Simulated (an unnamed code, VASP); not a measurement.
## Cross-check of PdRh8Cl24 (Pd adatom (hollow)) between VASP and the unnamed code

Aim: how closely do two programs agree when they are given the same cell, functional and k mesh? The cell is taken from a series of runs on this material, whose earlier steps may have relaxed, scaled, displaced or heated it; both programs get it as it stands.

Calculated with the unnamed code; plane waves, with VASP 6.6.1 beside it; PBE0.

**1. The starting structure**

The cell holds 33 atoms: 8 Rh, 24 Cl and 1 Pd. Cell: a = 12.149 Å, b = 12.149 Å, c = 37.000 Å, α = 90.0°, β = 90.0°, γ = 120.0°. It derives from RhCl3 (RhCl3 monolayer (from C2/m)), repeated 2×2×1. Vacuum lies along c. Nearest the centre at fractional (0.333, 0.333, 0.576): Pd33 at 0.09 Å, Cl10 at 2.50 Å, Cl11 at 2.50 Å, Cl21 at 2.52 Å, Rh3 at 3.49 Å, Rh6 at 3.49 Å, Cl12 at 4.10 Å, Cl17 at 4.33 Å.

**2. The unnamed code: single point, PBE0**

The unnamed code runs on its default PAW (the set named soft_2) files.

A single point takes one fixed geometry, so differences don't come from the geometry; what else differs is listed under the comparison.

Input file input.yaml:

```yaml
crystal:
  lattice:
    - [12.14867648, -0.00349949, 0.0]
    - [-6.07232542, 10.52222489, 0.0]
    - [0.0, 0.0, 37.0]
  atoms:
    - { symbol: Rh, position: [0.34001737, 0.00604645, 0.49977342] }
    - { symbol: Rh, position: [0.00659237, 0.33972247, 0.49976299] }
    - { symbol: Cl, position: [-0.00336877, 0.49660696, 0.53475837] }
    - { symbol: Cl, position: [0.17502744, 0.35036025, 0.53677936] }
    - { symbol: Cl, position: [0.35067335, 0.17450991, 0.53684251] }
    - { symbol: Cl, position: [0.35114809, 0.35065512, 0.46508665] }
    - { symbol: Cl, position: [0.49539273, 0.17389745, 0.46467479] }
    - { symbol: Cl, position: [0.17442881, 0.49496663, 0.4646048] }
    - { symbol: Rh, position: [0.3399922, 0.50746677, 0.50006929] }
    - { symbol: Rh, position: [0.00684605, 0.83979546, 0.50007733] }
    - { symbol: Cl, position: [-0.00383233, 0.99579128, 0.53568703] }
    - { symbol: Cl, position: [0.17365555, 0.84966616, 0.53528703] }
    - { symbol: Cl, position: [0.3490617, 0.67442018, 0.53496072] }
    - { symbol: Cl, position: [0.35267099, 0.84807631, 0.46311003] }
    - { symbol: Cl, position: [0.49608921, 0.67246548, 0.46438107] }
    - { symbol: Cl, position: [0.17299893, 0.99650934, 0.46475485] }
    - { symbol: Rh, position: [0.84022992, 0.00650921, 0.50008479] }
    - { symbol: Rh, position: [0.50787433, 0.33949465, 0.50010576] }
    - { symbol: Cl, position: [0.50253635, 0.50211684, 0.53624664] }
    - { symbol: Cl, position: [0.6749167, 0.34868435, 0.53500452] }
    - { symbol: Cl, position: [0.8502036, 0.17335615, 0.53530787] }
    - { symbol: Cl, position: [0.84855416, 0.35224491, 0.46314473] }
    - { symbol: Cl, position: [0.99688064, 0.17261686, 0.46474918] }
    - { symbol: Cl, position: [0.67290243, 0.49554055, 0.46439494] }
    - { symbol: Rh, position: [0.84045611, 0.50668428, 0.4995365] }
    - { symbol: Rh, position: [0.50706855, 0.83999476, 0.49952632] }
    - { symbol: Cl, position: [0.49677947, 0.99596337, 0.53479311] }
    - { symbol: Cl, position: [0.67310079, 0.85057894, 0.53558255] }
    - { symbol: Cl, position: [0.85093435, 0.672681, 0.5355721] }
    - { symbol: Cl, position: [0.85038317, 0.85000555, 0.46473784] }
    - { symbol: Cl, position: [0.99655047, 0.67391594, 0.46442459] }
    - { symbol: Cl, position: [0.67431764, 0.99624028, 0.46445916] }
    - { symbol: Pd, position: [0.33487734, 0.33428527, 0.57347897] }
  periodic: [true, true, false]
basis:
  ecutwfc: 420
  xc_grid: 2
hamiltonian:
  xc: pbe0
kpoints:
  mp_grid: { grid: [1, 1, 1] }
scf:
  occupations: { method: fermi_dirac, width: 0.01 }
  max_iter: 100
output:
  forces: true
  eigenvalues: true
checkpoint:
  write: "../q0.point.pbe0.run"
  compress: false
  write_wavefunctions: false
  write_every: 100000
```

Command:

```sh
> dft run input.yaml --threads 8 --pin off --max-ram 13189MiB --backend cpu --events-out ev --progress --plain --runs-dir out
```

Numbers of over 12 decimals in the logs are rounded to 6 here.

What it wrote:

```text
Engine: dft, aarch64-unknown-linux-gnu
Pseudopotentials: kind: paw
Pseudopotential: Rh, paw, valence charge 17, recommended cutoff 420 eV (normal), Rh.paw
Pseudopotential: Cl, paw, valence charge 7, recommended cutoff 420 eV (normal), Cl.paw
Pseudopotential: Pd, paw, valence charge 18, recommended cutoff 420 eV (normal), Pd.paw
Functional definition: PBE0
  parameter a = 0.25
  parameter kappa = 0.804
  parameter beta = 0.066725
  exchange = (1 - a)*pbe_x(kappa = kappa, mu = beta*pi^2/3) + a*exact_x
  correlation = pbe_c(beta = beta)
Crystal: 33 atoms, lattice volume = 4728.965 Å³
Basis set: ecut = 420 eV, 92321 PW (Γ), exchange–correlation on 180×180×500 points (8 copies of the dense FFT grid, shifted against one another)
Bands: 194, of which v1, the nominal top of the filled ones, is band 161 counted from 1 (160 counted from 0)
Symmetry: 1 space group operations
Space group: P1 (ITA 1), of the structure as read, at distance tolerance 1.7e-4 Å
k-points: 1
Non-local potential: Rh, projectors of the file, l = 0: 3, l = 1: 2, l = 2: 2, l = 3: 1
Non-local potential: Cl, projectors of the file, l = 0: 2, l = 1: 2, l = 2: 2
Non-local potential: Pd, projectors of the file, l = 0: 2, l = 1: 2, l = 2: 2, l = 3: 1
PAW form: soft (Blöchl's): semilocal exchange-correlation on the pseudo side does not see the compensation charge
PAW frozen core: Rh, regenerated for the run's functional, and the local potential with it (the file was generated under x = pbe(κ = 0.804, μ = 0.219515), c = pbe(β = 0.066725))
PAW frozen core: Cl, regenerated for the run's functional, and the local potential with it (the file was generated under x = pbe(κ = 0.804, μ = 0.219515), c = pbe(β = 0.066725))
PAW frozen core: Pd, regenerated for the run's functional, and the local potential with it (the file was generated under x = pbe(κ = 0.804, μ = 0.219515), c = pbe(β = 0.066725))
PAW one-centre angular grid: Rh, 590 points (default); XC on 64 Gauss nodes
PAW one-centre angular grid: Cl, 110 points (default); XC on 64 Gauss nodes
PAW one-centre angular grid: Pd, 590 points (default); XC on 64 Gauss nodes
Initial density: superposition of atomic densities (neutral atoms: chi_scale 0, normalization atom), corrected by the library's trained network
Initial wavefunctions: pseudopotential atomic-orbital guess
Functional: x = pbe(κ = 0.804, μ = 0.219515), c = pbe(β = 0.066725), warm-up for x = 0.75 pbe(κ = 0.804, μ = 0.219515) + 0.25 exact, c = pbe(β = 0.066725)
SCF iter   1: F=—  HF=-84122.387603 eV  |F-HF|=—  |Δ(HF+E_count)|=         —  Δρ=1.89e-3  dr2=2.56e-1  ethr=1.77e-3  ⟨swp⟩=20.0  Hψ=1048  notcnv=4
preconditioner: auto → none  [insulator: Δε(μ)=1.097 eV  Ē_g=9.229 eV  σ=0.010 eV  W_gap=1.00  n_scr=434 (ndim 8)  ℏωp=8.5 eV  f_vac=0.822  D(μ)=0.00/eV (n_scr^D=0)]
SCF iter   2: F=—  HF=-84122.526256 eV  |F-HF|=—  |Δ(HF+E_count)|=   1.39e-1  Δρ=3.64e-3  dr2=1.60e0  ethr=7.95e-5  ⟨swp⟩=10.0  Hψ=648  notcnv=0  defer=7
SCF iter   3: F=—  HF=-84122.403474 eV  |F-HF|=—  |Δ(HF+E_count)|=   1.23e-1  Δρ=1.94e-3  dr2=5.03e-1  ethr=7.95e-5  ⟨swp⟩=9.0  Hψ=604  notcnv=0  defer=6
SCF iter   4: F=—  HF=-84122.374918 eV  |F-HF|=—  |Δ(HF+E_count)|=   2.86e-2  Δρ=1.42e-3  dr2=1.90e-1  ethr=7.95e-5  ⟨swp⟩=8.0  Hψ=454  notcnv=0  defer=4
iter 5 solved again at ethr=3.46e-6 eV; its pass at ethr=5.89e-5 eV (dr2=1.11e-2 eV) is discarded
SCF iter   5: F=—  HF=-84122.363824 eV  |F-HF|=—  |Δ(HF+E_count)|=   1.11e-2  Δρ=4.40e-4  dr2=1.11e-2  ethr=3.46e-6  ⟨swp⟩=8.0  Hψ=850  notcnv=0  defer=5
SCF iter   6: F=—  HF=-84122.363410 eV  |F-HF|=—  |Δ(HF+E_count)|=   4.13e-4  Δρ=1.95e-4  dr2=1.18e-3  ethr=3.44e-6  ⟨swp⟩=8.0  Hψ=447  notcnv=0  defer=3
SCF iter   7: F=—  HF=-84122.364230 eV  |F-HF|=—  |Δ(HF+E_count)|=   8.19e-4  Δρ=8.76e-5  dr2=4.67e-4  ethr=3.65e-7  ⟨swp⟩=9.0  Hψ=529  notcnv=0  defer=4
SCF iter   8: F=—  HF=-84122.364368 eV  |F-HF|=—  |Δ(HF+E_count)|=   1.38e-4  Δρ=4.65e-5  dr2=1.31e-4  ethr=1.45e-7  ⟨swp⟩=7.0  Hψ=439  notcnv=0  defer=4
SCF iter   9: F=-84122.364423 eV  HF=-84122.364424 eV  |F-HF|=1.27e-6  |Δ(HF+E_count)|=   5.63e-5  Δρ=2.20e-5  dr2=2.77e-5  ethr=4.08e-8  ⟨swp⟩=7.0  Hψ=438  notcnv=0  defer=4
SCF 1 stopped early in 9 iterations: F = -84122.364423 eV  dr2 = 2.77e-5
  greatest PAW one-centre occupation: 1.000 electrons in one spin orbital (limit 2), on the Pd atom at site 32 (counted from 0), in its partial waves of l = 0
Initial density: handed on by an earlier stage of this run
Initial wavefunctions: those handed on with the density
Functional: x = 0.75 pbe(κ = 0.804, μ = 0.219515) + 0.25 exact, c = pbe(β = 0.066725)
[...]
SCF 2 stopped early in 13 iterations: F = -84160.349714 eV  dr2 = 5.92e-5
  Residual-converged pass: ⟨swp⟩=5.0  Hψ=742  notcnv=0  max |occ|·‖R‖ = 4.9e-6 eV (tolerance 6.7e-6 eV)  dr2=5.87e-5  dr2_onsite=1.77e-6  max |Δocc| = 0.0e0
  greatest PAW one-centre occupation: 1.002 electrons in one spin orbital (limit 2), on the Pd atom at site 32 (counted from 0), in its partial waves of l = 0
hybrid outer 1: dexx = +5.345e-1 eV, tail = 6.79e-4 eV
[...]
SCF iter   4: F=—  HF=-84160.346854 eV  |F-HF|=—  |Δ(HF+E_count)|=   1.64e-6  Δρ=8.98e-6  dr2=4.69e-6  ethr=5.41e-9  ⟨swp⟩=4.0  Hψ=384  notcnv=0  defer=2
SCF iter   5: F=—  HF=-84160.346853 eV  |F-HF|=—  |Δ(HF+E_count)|=   1.08e-6  Δρ=3.55e-6  dr2=5.79e-7  ethr=1.39e-9  ⟨swp⟩=6.0  Hψ=410  notcnv=0  defer=3
SCF iter   6: F=—  HF=-84160.346853 eV  |F-HF|=—  |Δ(HF+E_count)|=   5.96e-8  Δρ=1.11e-6  dr2=3.59e-8  ethr=1.67e-10  ⟨swp⟩=6.0  Hψ=431  notcnv=0  defer=6
SCF iter   7: F=—  HF=-84160.346853 eV  |F-HF|=—  |Δ(HF+E_count)|=   7.60e-9  Δρ=5.82e-7  dr2=1.40e-8  ethr=1.13e-11 (applied; sched 9.20e-12)  ⟨swp⟩=8.0  Hψ=551  notcnv=0  defer=5
SCF iter   8: F=-84160.346853 eV  HF=-84160.346853 eV  |F-HF|=1.95e-9  |Δ(HF+E_count)|=   1.80e-9  Δρ=3.21e-7  dr2=3.79e-9  ethr=8.16e-12 (applied; sched 3.95e-12)  ⟨swp⟩=4.0  Hψ=396  notcnv=0  defer=5
SCF 3 converged in 8 iterations: F = -84160.346853 eV  dr2 = 3.79e-9
  Residual-converged pass: ⟨swp⟩=3.0  Hψ=428  notcnv=0  max |occ|·‖R‖ = 1.7e-6 eV (tolerance 1.8e-6 eV)  dr2=4.02e-9  dr2_onsite=2.10e-10  max |Δocc| = 0.0e0
hybrid outer 2: dexx = +1.920e-5 eV, tail = 3.92e-7 eV, Δε = 9.66e-3 eV (about 2.52e-4 eV left of the loop's levels), ΔF = 1.84e-2 eV/Å (tail 2.10e-3)
Exchange kernel: α = 0.2500, full range, Wigner–Seitz truncation, v(0) = 8357.9732 eV·Å³, q-mesh 1×1×1, nearest image of the exchange supercell L = 12.15 Å, pair-density grid 54×54×162, without the augmentation charges, whose exchange is taken in its separable form (sized by the pseudopotential files, 72×72×250 at the most)
Frozen-core exchange: fock
SCF iter   1: F=—  HF=-84160.346852 eV  |F-HF|=—  |Δ(HF+E_count)|=         —  Δρ=1.79e-6  dr2=1.01e-7  ethr=6.09e-10  ⟨swp⟩=20.0  Hψ=570  notcnv=3
preconditioner: auto → none  [insulator: Δε(μ)=2.355 eV  Ē_g=11.620 eV  σ=0.010 eV  W_gap=1.00  n_scr=434 (ndim 8)  ℏωp=8.5 eV  f_vac=0.825  D(μ)=0.00/eV (n_scr^D=0)]
SCF iter   2: F=—  HF=-84160.346852 eV  |F-HF|=—  |Δ(HF+E_count)|=   3.75e-8  Δρ=1.62e-6  dr2=2.29e-7  ethr=2.76e-11  ⟨swp⟩=5.0  Hψ=495  notcnv=0  defer=3
SCF iter   3: F=—  HF=-84160.346852 eV  |F-HF|=—  |Δ(HF+E_count)|=   2.08e-8  Δρ=9.40e-7  dr2=3.25e-8  ethr=2.76e-11  ⟨swp⟩=5.0  Hψ=421  notcnv=0  defer=3
SCF iter   4: F=-84160.346852 eV  HF=-84160.346852 eV  |F-HF|=4.38e-9  |Δ(HF+E_count)|=   4.10e-9  Δρ=4.92e-7  dr2=5.52e-9  ethr=9.39e-12  ⟨swp⟩=4.0  Hψ=379  notcnv=0  defer=3
SCF 4 converged in 4 iterations: F = -84160.346852 eV  dr2 = 5.52e-9
  Residual-converged pass: ⟨swp⟩=3.0  Hψ=384  notcnv=0  max |occ|·‖R‖ = 2.1e-6 eV (tolerance 2.4e-6 eV)  dr2=5.92e-9  dr2_onsite=2.62e-10  max |Δocc| = 0.0e0
hybrid outer 3: dexx = +3.409e-8 eV, tail = 1.18e-8 eV, Δε = 2.77e-4 eV (about 5.53e-5 eV left of the loop's levels), ΔF = 3.69e-4 eV/Å (tail 5.06e-4)
hybrid SCF converged: 3 outer / 25 inner (+9 warm-up), last move |dexx| = 3.41e-8 eV, tail = 1.18e-8 eV
Stability not checked: this state was not tested for a lower state beside it, because the functional holds exact exchange (a hybrid, or Hartree-Fock), whose exchange loop this test does not read (fock_operator; see scf.lower_state_search)
Free energy (F): -84160.346852 eV
Frozen-core exchange: fock
Harris-Foulkes:  -84160.346852 eV  (|F-HF|=4.38e-9)
Internal energy: -84160.346852 eV  (E = F + TS)
E sigma→0 (E₀):  -84160.346852 eV
Fermi energy:    -5.386723 eV
--- Per-component energies (eV) ---
  E_band       = -7987.000672
  E_kinetic    = 8942.595880
  E_local      = -609367.187728  (includes V_loc(G=0)·N_el)
  E_nonlocal   = 3737.755455
  E_hartree    = 298606.728442
  E_xc         = -3461.773794
  E_vxc        = -4114.534967  (∫ρ·V_xc dr)
  E_exx        = -1071.003988  (= α·E_x^exact, valence–valence)
  E_paw        = -48267.070543  (= ΣΔE_a)
  E_vpaw       = -2257.097982  (= ΣTr[D̂ρ^β])
  E_aug_tail   = 0.009279  (compensation charges beyond the density's cutoff)
  E_ewald      = 266726.820467
  E_core_change = -7.220323  (= ΣΔE_core)
  E_smearing   = -0.000000  (= −TS)
  E_closure    = 0.000001  (closes the sum)
  Σ components = -84160.346852   (vs F -84160.346852, Δ=-2.91e-11)
--- Forces (eV/Å), atoms counted from 1 ---
  atom   1  Rh    -0.03794673     0.04603851     0.07116440
  atom   2  Rh     0.05397897    -0.01429713     0.06665567
  atom   3  Cl    -0.08374484    -0.11001891    -0.19944273
  atom   4  Cl    -0.25984382     0.13824021    -0.40561365
  atom   5  Cl     0.25623111    -0.15730481    -0.41578351
  atom   6  Cl     0.07010583     0.12150702     0.24516630
  atom   7  Cl    -0.12646040     0.05062771     0.19223723
  atom   8  Cl     0.10542410    -0.08672801     0.19792700
  atom   9  Rh     0.04554814    -0.01733193     0.08664409
  atom  10  Rh     0.01756948     0.01013046    -0.00175206
  atom  11  Cl    -0.07058158    -0.12853770    -0.22640660
  atom  12  Cl    -0.09249283     0.11182605    -0.21728861
  atom  13  Cl     0.16202025    -0.02424791    -0.23911092
  atom  14  Cl     0.03787301     0.18047674     0.28071138
  atom  15  Cl    -0.14368156    -0.01505623     0.21297325
  atom  16  Cl     0.05042684    -0.13168143     0.21996179
  atom  17  Rh    -0.00455373     0.01650821    -0.00063362
  atom  18  Rh    -0.03563501     0.02793828     0.08921923
  atom  19  Cl    -0.02679402    -0.04235953    -0.36096620
  atom  20  Cl    -0.10270759     0.12864245    -0.24114470
  atom  21  Cl     0.14461473    -0.02065166    -0.22018973
  atom  22  Cl     0.13648662     0.12358189     0.27774348
  atom  23  Cl    -0.13708300    -0.02035696     0.21973250
  atom  24  Cl     0.05390969    -0.13309304     0.21373258
  atom  25  Rh     0.01347053    -0.01289013    -0.01289097
  atom  26  Rh    -0.01532588     0.00682413    -0.01142231
  atom  27  Cl    -0.05130629    -0.12662343    -0.20222449
  atom  28  Cl    -0.07241212     0.12447031    -0.22490685
  atom  29  Cl     0.14386468    -0.00014155    -0.22409115
  atom  30  Cl     0.07210633     0.12832934     0.22570484
  atom  31  Cl    -0.15687437    -0.00031333     0.22453138
  atom  32  Cl     0.07827213    -0.13585515     0.22125639
  atom  33  Pd    -0.02446602    -0.03765487     0.15911881
  max |Σ_I F_I| component: 6.12e-4 eV/Å
--- Band table (eV) ---
  k-point 0: bands = [... 157 lower, -7.3616, -7.2489, -6.7083, -6.5643, -4.2091, -4.1406, -4.1205, -4.0370, ... 29 higher]
  the weakly bound empty levels are not read free of the cell's end (exact_exchange)
```

Wall time 7.8 min (8 threads of Arm Neoverse N1, shared host); peak memory 7.2 GiB.

Reading the cycles: dr2 is the Hartree energy of the density residual (eV), the measure of convergence; HF is the Harris–Foulkes estimate of the energy, which meets the free energy F at convergence.

(Part 1 of 2 ends here.)

[Lines on the potential files, build, host, timing and source positions are cut from VASP's logs without a mark.]

[Logs are printed without paths, hosts, clocks, repeated set-up lines and the standing remarks that a program may print on its own settings, such as how far it seeks lower states.]

[Hosts, paths, dates, database ids (printed as entryN), source tags and the programs' standing remarks are cut or masked in the printed files.]

[VASP runs that did not converge can be left out without a line of their own.]
